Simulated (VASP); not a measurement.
# ScF3 (Pm-3m) in VASP: a series of runs

Runs on ScF3. Level: r2SCAN. Tasks: single point, relaxation of cell and atoms.

Everything below comes from runs of VASP 6.6.1. Logs are shortened: lines on timing, memory, paths and dates and some standing lists are left out, and cuts for length are marked.

## (1) The cell of the first run

The structure is cubic, space group Pm-3m (No. 221). Conventional cell: a = 4.086 Å, b = 4.086 Å, c = 4.086 Å, α = 90.00°, β = 90.00°, γ = 90.00°. Within 2.7 Å of Sc (site symmetry m-3m) lie 6 F at 2.04 Å. F (site symmetry 4/mmm) has 2 Sc at 2.04 Å within 2.7 Å.

## (2) Single point, r2SCAN

POSCAR

```
ScF3
1.0
    4.0864492000      0.0000000000      0.0000000000
    0.0000000000      4.0864492000      0.0000000000
    0.0000000000      0.0000000000      4.0864492000
Sc F
1 3
Direct
    0.0000000000      0.0000000000      0.0000000000
    0.5000000000      0.0000000000      0.0000000000
    0.0000000000      0.5000000000      0.0000000000
    0.0000000000      0.0000000000      0.5000000000
```

INCAR.step1

```
PREC = Accurate ; ENCUT = 520
ISMEAR = -1 ; SIGMA = 0.02
LREAL = False ; LASPH = True
NELM = 100 ; NBANDS = 24
GGA = PE ; ALGO = Normal
EDIFF = 1E-4 ; LWAVE = True
LCHARG = False
```

INCAR.step2

```
PREC = Accurate ; ENCUT = 520
EDIFF = 1E-6 ; ISMEAR = -1
SIGMA = 0.02 ; LREAL = False
LASPH = True ; NELM = 100
ALGO = Normal ; ISIF = 2
LWAVE = False ; LCHARG = False
METAGGA = R2SCAN ; LMIXTAU = True
NBANDS = 24 ; ISTART = 1
```

KPOINTS

```
regular mesh
0
Gamma
  8 8 8
```

Potentials or basis: VASP PAW PBE potentials, release 64 (Sc_sv, F).

Started as:

```
$ cat potpaw_PBE.64/Sc_sv/POTCAR potpaw_PBE.64/F/POTCAR > POTCAR
$ cp INCAR.step1 INCAR
$ mpirun -np 1 vasp_std > vasp.out
$ cp INCAR.step2 INCAR
$ mpirun -np 1 vasp_std > vasp.out
```

OUTCAR:

```text
PREC = Accurate
   ENCUT = 520
   EDIFF = 1E-6
   ISMEAR = -1
   LREAL = False
   LASPH = True
   NELM = 100
   ISIF = 2
   METAGGA = R2SCAN
   ISTART = 1

 ion  position               nearest neighbor table
   1  0.000  0.000  0.000-   2 2.04   3 2.04   4 2.04   4 2.04   3 2.04   2 2.04
   2  0.500  0.000  0.000-   1 2.04   1 2.04
   3  0.000  0.500  0.000-   1 2.04   1 2.04
   4  0.000  0.000  0.500-   1 2.04   1 2.04

  LATTYP: Found a simple cubic cell.
 ALAT       =     4.0864492000

  Lattice vectors:

 A1 = (   4.0864492000,   0.0000000000,   0.0000000000)
 A2 = (   0.0000000000,   4.0864492000,   0.0000000000)
 A3 = (   0.0000000000,   0.0000000000,   4.0864492000)

Analysis of symmetry for initial positions (statically):
=====================================================================
 Subroutine PRICEL returns:
 Original cell was already a primitive cell.

 Routine SETGRP: Setting up the symmetry group for a
 simple cubic supercell.

 Subroutine GETGRP returns: Found 48 space group operations
 (whereof 48 operations were pure point group operations)
 out of a pool of 48 trial point group operations.

The static configuration has the point symmetry O_h .

Analysis of symmetry for dynamics (positions and initial velocities):
=====================================================================
 Subroutine PRICEL returns:
 Original cell was already a primitive cell.

 Routine SETGRP: Setting up the symmetry group for a
 simple cubic supercell.

 Subroutine GETGRP returns: Found 48 space group operations
 (whereof 48 operations were pure point group operations)
 out of a pool of 48 trial point group operations.

The dynamic configuration has the point symmetry O_h .

 Subroutine INISYM returns: Found 48 space group operations
 (whereof 48 operations are pure point group operations),
 and found     1 'primitive' translations

----------------------------------------------------------------------------------------

                                     Primitive cell

  volume of cell :      68.2399

  direct lattice vectors                    reciprocal lattice vectors
     4.086449200  0.000000000  0.000000000     0.244711228  0.000000000  0.000000000
     0.000000000  4.086449200  0.000000000     0.000000000  0.244711228  0.000000000
     0.000000000  0.000000000  4.086449200     0.000000000  0.000000000  0.244711228

  length of vectors
     4.086449200  4.086449200  4.086449200     0.244711228  0.244711228  0.244711228

  position of ions in fractional coordinates (direct lattice)
     0.000000000  0.000000000  0.000000000
     0.500000000  0.000000000  0.000000000
     0.000000000  0.500000000  0.000000000
     0.000000000  0.000000000  0.500000000

  ion indices of the primitive-cell ions
   primitive index   ion index
                 1           1
                 2           2
                 3           3
                 4           4

----------------------------------------------------------------------------------------

 KPOINTS: regular mesh

Automatic generation of k-mesh.
 Grid dimensions read from file:
 generate k-points for:    8    8    8

 Generating k-lattice:

  Cartesian coordinates                     Fractional coordinates (reciprocal lattice)
     0.030588903  0.000000000  0.000000000     0.125000000  0.000000000  0.000000000
     0.000000000  0.030588903  0.000000000     0.000000000  0.125000000  0.000000000
     0.000000000  0.000000000  0.030588903     0.000000000  0.000000000  0.125000000

  Length of vectors
     0.030588903  0.030588903  0.030588903

  Shift w.r.t. Gamma in fractional coordinates (k-lattice)
     0.000000000  0.000000000  0.000000000

 Subroutine IBZKPT returns following result:
 ===========================================

 Found     35 irreducible k-points:

 Following reciprocal coordinates:
            Coordinates               Weight
  0.000000  0.000000  0.000000      1.000000
  0.125000  0.000000  0.000000      6.000000
  0.250000  0.000000  0.000000      6.000000
  0.375000  0.000000  0.000000      6.000000
  0.500000  0.000000  0.000000      3.000000
  0.125000  0.125000  0.000000     12.000000
[... 16 lines left out ...]
  0.375000  0.375000  0.125000     24.000000
  0.500000  0.375000  0.125000     24.000000
 [... further k-points ...]
   k-points           NKPTS =     35   k-points in BZ     NKDIM =     35   number of bands    NBANDS=     24
   number of dos      NEDOS =    301   number of ions     NIONS =      4
   total plane-waves  NPLWV =  27000
   dimension x,y,z NGX =    30 NGY =   30 NGZ =   30
   dimension x,y,z NGXF=    60 NGYF=   60 NGZF=   60
   ions per type =               1   3
   NGX,Y,Z   is equivalent  to a cutoff of  12.20, 12.20, 12.20 a.u.
   NGXF,Y,Z  is equivalent  to a cutoff of  24.41, 24.41, 24.41 a.u.
 SYSTEM =  unknown system
   PREC   = accura    normal or accurate (medium, high low for compatibility)
   ISTART =      1    job   : 0-new  1-cont  2-samecut
   ICHARG =      0    charge: 1-file 2-atom 10-const
   ISPIN  =      1    spin polarized calculation?
   LNONCOLLINEAR =      F non collinear calculations
   LSORBIT =      F    spin-orbit coupling
   LASPH  =      T    aspherical Exc in radial PAW
   ENCUT  =  520.0 eV  38.22 Ry    6.18 a.u.   7.60  7.60  7.60*2*pi/ulx,y,z
   NELM   =    100;   NELMIN=  2; NELMDL=  0     # of ELM steps
   EDIFF  = 0.1E-05   stopping-criterion for ELM
   LREAL  =      F    real-space projection
   EDIFFG = 0.1E-04   stopping-criterion for IOM
   NSW    =      0    number of steps for IOM
   IBRION =     -1    ionic relax: 0-MD 1-quasi-New 2-CG
   NFREE  =      0    steps in history (QN), initial steepest desc. (CG)
   ISIF   =      2    stress and relaxation
   ISYM   =      2    0-nonsym 1-usesym 2-fastsym
   POTIM  = 0.5000    time-step for ionic-motion
   TEBEG  =    0.0;   TEEND  =   0.0 temperature during run
   PSTRESS=    0.0 pullay stress
   NELECT =      32.0000    total number of electrons
   NUPDOWN=      -1.0000    fix difference up-down
   EMIN   =  10.00;   EMAX   =-10.00  energy-range for DOS
   EFERMI =   0.00;   METHOD = LEGACY
   ISMEAR =    -1;   SIGMA  =   0.02  broadening in eV -4-tet -1-fermi 0-gaus
   EFERMI_NEDOS =   21; number of points for ismear=-14 and -15
   IALGO  =     38    algorithm
   IMIX   =      4    mixing-type and parameters
     AMIX     =   0.40;   BMIX     =  1.00
     AMIX_MAG =   1.60;   BMIX_MAG =  1.00
  volume/ion in A,a.u.               =      17.06       115.13
  Fermi-wavevector in a.u.,A,eV,Ry     =   1.271878  2.403501 22.009779  1.617673
  Thomas-Fermi vector in A             =   2.404787
   LORBIT       =      0    0 simple, 1 ext, 2 COOP (PROOUT), +10 PAW based schemes
   METAGGA = R2SCAN    functional components
   LHFCALC =     F    Hartree Fock is set to
   AEXX    =    0.0000 exact exchange contribution
   IVDW    =     0    specifies the selected vdW correction
   LEPSILON=     F    determine dielectric tensor
   LRPA    =     F    only Hartree local field effects (RPA)
 non-spin polarized calculation
  energy-cutoff  :      520.00
  volume of cell :       68.24
 maximum number of plane-waves:      1856
   NGX = 15   NGY = 15   NGZ = 15

 number of electron      31.9999970 magnetization

 Free energy of the ion-electron system (eV)
  ---------------------------------------------------
  ext. energy  EPLUGINS =         0.00000000
  ---------------------------------------------------
  free energy    TOTEN  =       -37.61445232 eV

  energy without entropy =      -37.61445232  energy(sigma->0) =      -37.61445232

 E-fermi :  -3.7136     XC(G=0):  -8.3976

 val. band max:       -4.3035451158   @ k =   0.5000   0.5000   0.5000
 cond. band min:       2.4757193603   @ k =   0.0000   0.0000   0.0000
 fundamental gap:      6.7792644760
 Fermi energy:        -3.7136039798

 k-point     1 :       0.0000    0.0000    0.0000
  band No.  band energies     occupation
      1     -52.2466      2.00000
      2     -29.8973      2.00000
      3     -29.8973      2.00000
      4     -29.8973      2.00000
      5     -25.3964      2.00000
      6     -25.1545      2.00000
[... 16 lines left out ...]
     23      12.5637      0.00000
     24      12.5637      0.00000

 k-point     2 :       0.1250    0.0000    0.0000
  band No.  band energies     occupation
      1     -52.2460      2.00000
      2     -29.9594      2.00000
      3     -29.8968      2.00000
      4     -29.8968      2.00000
      5     -25.3614      2.00000
      6     -25.1540      2.00000
[... 16 lines left out ...]
     23      11.4037      0.00000
     24      12.7158      0.00000

 k-point     3 :       0.2500    0.0000    0.0000
  band No.  band energies     occupation
      1     -52.2447      2.00000
      2     -30.0998      2.00000
      3     -29.8957      2.00000
      4     -29.8957      2.00000
      5     -25.3274      2.00000
      6     -25.1523      2.00000
[... 16 lines left out ...]
     23       9.9431      0.00000
     24      13.1155      0.00000

 k-point     4 :       0.3750    0.0000    0.0000
  band No.  band energies     occupation
      1     -52.2434      2.00000
      2     -30.2291      2.00000
      3     -29.8946      2.00000
      4     -29.8946      2.00000
      5     -25.3148      2.00000
      6     -25.1510      2.00000
[... 16 lines left out ...]
     23       8.6522      0.00000
     24      13.5773      0.00000

 k-point     5 :       0.5000    0.0000    0.0000
  band No.  band energies     occupation
      1     -52.2428      2.00000
      2     -30.2798      2.00000
      3     -29.8941      2.00000
      4     -29.8941      2.00000
      5     -25.3112      2.00000
      6     -25.1506      2.00000
[... 451 lines left out ...]
 k-point    22 :       0.5000    0.2500    0.1250
  band No.  band energies     occupation
      1     -52.2404      2.00000
      2     -30.2772      2.00000
      3     -30.0956      2.00000
      4     -29.9543      2.00000
      5     -25.1249      2.00000
      6     -24.8376      2.00000
[... 16 lines left out ...]
     23       8.4943      0.00000
     24      11.3490      0.00000

 k-point    23 :       0.3750    0.3750    0.1250
  band No.  band energies     occupation
      1     -52.2396      2.00000
      2     -30.2257      2.00000
      3     -30.2246      2.00000
      4     -29.9537      2.00000
      5     -25.1172      2.00000
      6     -24.5949      2.00000
[... 16 lines left out ...]
     23       9.6625      0.00000
     24       9.8361      0.00000

 k-point    24 :       0.5000    0.3750    0.1250
  band No.  band energies     occupation
      1     -52.2390      2.00000
      2     -30.2759      2.00000
      3     -30.2246      2.00000
      4     -29.9532      2.00000
      5     -25.1151      2.00000
      6     -24.5840      2.00000
[... 16 lines left out ...]
     23       9.0159      0.00000
     24      10.0783      0.00000

 [... further k-points ...]
[... 5 lines left out ...]
  --------------------------------------------------------------------------------------
  -------------------------------------------------------------------------------------
  Total       -1.2887446     -1.2887446     -1.2887446      0.0000000      0.0000000      0.0000000
  in kB      -30.2579229    -30.2579229    -30.2579229      0.0000000      0.0000000      0.0000000
  external PRESSURE =     -30.2579229 kB  Pullay stress =       0.0000000 kB

 VOLUME and BASIS-vectors are now :
 -----------------------------------------------------------------------------
  energy-cutoff  :      520.00
  volume of cell :       68.24
      direct lattice vectors                 reciprocal lattice vectors
     4.086449200  0.000000000  0.000000000     0.244711228  0.000000000  0.000000000
     0.000000000  4.086449200  0.000000000     0.000000000  0.244711228  0.000000000
     0.000000000  0.000000000  4.086449200     0.000000000  0.000000000  0.244711228

 POSITION                                       TOTAL-FORCE (eV/Angst)
 -----------------------------------------------------------------------------------
      0.00000      0.00000      0.00000         0.000000      0.000000      0.000000
      2.04322      0.00000      0.00000         0.000000      0.000000      0.000000
      0.00000      2.04322      0.00000         0.000000      0.000000      0.000000
      0.00000      0.00000      2.04322         0.000000      0.000000      0.000000
 -----------------------------------------------------------------------------------
    total drift:                                0.000000      0.000000      0.000000

  FREE ENERGIE OF THE ION-ELECTRON SYSTEM (eV)
  ---------------------------------------------------
  free  energy   TOTEN  =       -37.6144523206 eV

  energy  without entropy=      -37.6144523206  energy(sigma->0) =      -37.61445232
```

Run time: 1.8 min. Hardware: 1 thread of Intel Xeon Platinum 8488C (Sapphire Rapids), shared host; peak memory 0.2 GiB.

Results:

| Quantity | Value |
| --- | --- |
| Free energy | -37.6145 eV |
| Pressure | -3.0 GPa |
| Band gap on the k mesh | 6.78 eV (least direct gap 7.29 eV) |

Levels at points of the mesh, in eV from the valence-band top:
| k point | band 12 | band 13 | band 14 | band 15 | band 16 | band 17 | band 18 | band 19 | band 20 | band 21 |
| --- | --- | --- | --- | --- | --- | --- | --- | --- | --- | --- |
| (0.00, 0.00, 0.00) | -0.53 | -0.53 | -0.51 | -0.51 | -0.51 | 6.78 | 6.78 | 6.78 | 8.20 | 8.20 |
| (0.50, 0.00, 0.00) | -1.02 | -1.02 | -0.64 | -0.51 | -0.51 | 6.81 | 7.55 | 7.55 | 8.22 | 9.45 |
| (0.50, 0.50, 0.00) | -1.01 | -1.01 | -0.86 | -0.86 | 0.00 | 7.58 | 7.58 | 8.15 | 8.85 | 10.85 |
| (0.50, 0.50, 0.50) | -2.03 | -2.03 | 0.00 | 0.00 | 0.00 | 8.19 | 8.19 | 8.19 | 10.85 | 10.85 |

Caveat: the cell stands under tension; the PAW data sets were made with another functional, which shifts forces and pressure a little. A k mesh can miss the band edges.

## (3) Single point, r2SCAN

This run uses another cell than the first one, of 17.39 Å³/atom.

POSCAR

```
ScF3
1.0
    4.1124782400      0.0000000000      0.0000000000
    0.0000000000      4.1124782400      0.0000000000
    0.0000000000      0.0000000000      4.1124782400
Sc F
1 3
Direct
    0.0000000000      0.0000000000      0.0000000000
    0.5000000000      0.0000000000      0.0000000000
    0.0000000000      0.5000000000      0.0000000000
    0.0000000000      0.0000000000      0.5000000000
```

INCAR.step1

```
SYSTEM = ScF3
  PREC = Accurate
  ENCUT = 520
  ISMEAR = -1
  SIGMA = 0.02
  LREAL = .False.
  LASPH = .True.
  NELM = 60
  NBANDS = 24
  GGA = PE
  ALGO = Normal
  EDIFF = 1E-4
  LWAVE = .True.
  LCHARG = .False.
```

INCAR.step2

```
SYSTEM = ScF3
  PREC = Accurate
  ENCUT = 520
  EDIFF = 1E-6
  ISMEAR = -1
  SIGMA = 0.02
  LREAL = .False.
  LASPH = .True.
  NELM = 60
  ALGO = Normal
  ISIF = 2
  LWAVE = .False.
  LCHARG = .True.
  METAGGA = R2SCAN
  LMIXTAU = .True.
  LELF = .True.
  LVHAR = .True.
  NBANDS = 24
  ISTART = 1
```

KPOINTS

```
regular mesh
0
Gamma
  8 8 8
  0 0 0
```

Potentials or basis: VASP PAW PBE potentials, release 64 (Sc_sv, F).

Started as:

```
$ cat potpaw_PBE.64/Sc_sv/POTCAR potpaw_PBE.64/F/POTCAR > POTCAR
$ cp INCAR.step1 INCAR
$ mpirun -np 1 vasp_std > vasp.out
$ cp INCAR.step2 INCAR
$ mpirun -np 1 vasp_std > vasp.out
```

Wall time 87 s (1 thread of Intel Xeon Platinum 8488C (Sapphire Rapids), shared host); peak memory 0.21 GiB.

It converged, with:

```yaml
Free_energy: -37.5860 eV
Pressure: -4.6 GPa
Band_gap_on_the_k_mesh: 6.67 eV (least direct gap 7.17 eV)
```

Levels at points of the mesh, in eV from the valence-band top:
```csv
k point,band 14,band 15,band 16,band 17,band 18,band 19
"(0.00, 0.00, 0.00)",-0.50,-0.50,-0.50,6.67,6.67,6.67
"(0.50, 0.00, 0.00)",-0.62,-0.50,-0.50,6.70,7.41,7.41
"(0.50, 0.50, 0.00)",-0.83,-0.83,0.00,7.44,7.44,7.99
"(0.50, 0.50, 0.50)",0.00,0.00,0.00,8.03,8.03,8.03
```

Caveat: the cell stands under tension; the PAW data sets were made with another functional, which shifts forces and pressure a little. A k mesh can miss the band edges.

[end of part 1 of 2]
